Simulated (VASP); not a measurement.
## KMgH₃ in VASP 6.6.1, single-point calculation

INCAR

```
GGA = PE
ISMEAR = -1
LASPH = .TRUE.
LWAVE = .FALSE.
NBANDS = 15
LREAL = .FALSE.
SIGMA = 0.02
EDIFF = 1E-7
ENCUT = 520
ISIF = 2
NELM = 120
LCHARG = .FALSE.
PREC = High
NSW = 0
IBRION = -1
```

KPOINTS

```
KPOINTS created by Atomic Simulation Environment
0
Gamma
6 6 6
0 0 0
```

POSCAR

```
K  Mg H
 1.0000000000000000
     3.9919940818000001   -0.1147698299000000    0.0000000000000000
    -0.1147698299000000    3.9919940818000001    0.0000000000000000
     0.0000000000000000    0.0000000000000000    3.9919940818000001
 K   Mg  H
   1   1   3
Cartesian
  0.0000000000000000  0.0000000000000000  0.0000000000000000
  1.9386121259500000  1.9386121259500000  1.9959970409000001
 -0.0573849149500000  1.9959970409000001  1.9959970409000001
  1.9959970409000001 -0.0573849149500000  1.9959970409000001
  1.9386121259500000  1.9386121259500000  0.0000000000000000
```

The recommended PBE PAW datasets give the neutral cell 14 valence electrons.

Command

```
mpirun -np 1 vasp_std
```

Question: Predict the outcome of this run.

Answer: It converged. Results: gap between bands v and c on the k mesh 2.49 eV; least direct gap on the k mesh 4.41 eV; pressure 0.8 GPa. Band v is the last that the valence electrons fill when counted band by band, and c is the next.

OSZICAR

```
N       E                     dE             d eps       ncg     rms          rms(c)
DAV:   1     0.542870505222E+02    0.54287E+02   -0.59201E+03  1560   0.821E+02
DAV:   2    -0.120993300379E+02   -0.66386E+02   -0.62486E+02  2008   0.201E+02
DAV:   3    -0.149844941235E+02   -0.28852E+01   -0.28755E+01  2229   0.334E+01
DAV:   4    -0.150911472879E+02   -0.10665E+00   -0.10662E+00  2159   0.535E+00
DAV:   5    -0.150922054912E+02   -0.10582E-02   -0.10582E-02  2203   0.579E-01    0.632E+00
DAV:   6    -0.142385331840E+02    0.85367E+00   -0.41361E-01  2078   0.365E+00    0.400E+00
DAV:   7    -0.139614870613E+02    0.27705E+00   -0.65883E-01  2078   0.407E+00    0.138E+00
DAV:   8    -0.139709396522E+02   -0.94526E-02   -0.46956E-02  1845   0.151E+00    0.218E-01
DAV:   9    -0.139721206425E+02   -0.11810E-02   -0.26704E-03  2152   0.307E-01    0.132E-01
DAV:  10    -0.139721268880E+02   -0.62455E-05   -0.24869E-04  1911   0.826E-02    0.252E-02
DAV:  11    -0.139721277403E+02   -0.85226E-06   -0.22072E-05  2149   0.229E-02    0.577E-03
DAV:  12    -0.139721294424E+02   -0.17021E-05   -0.34789E-06  1917   0.129E-02    0.301E-03
DAV:  13    -0.139721294469E+02   -0.45346E-08   -0.13558E-07  2100   0.212E-03
   1 F= -.13972129E+02 E0= -.13972129E+02  d E =-.225734E-11
```

On sound settings PBE gives a gap of 2.49 eV on its mesh and a pressure of 0.8 GPa for the intended cell.

The VASP run behind this (5 atoms in its input) took 30 s of wall time on one MPI rank of Intel Xeon Platinum 8488C. The host was shared with other jobs, which can slow a run.
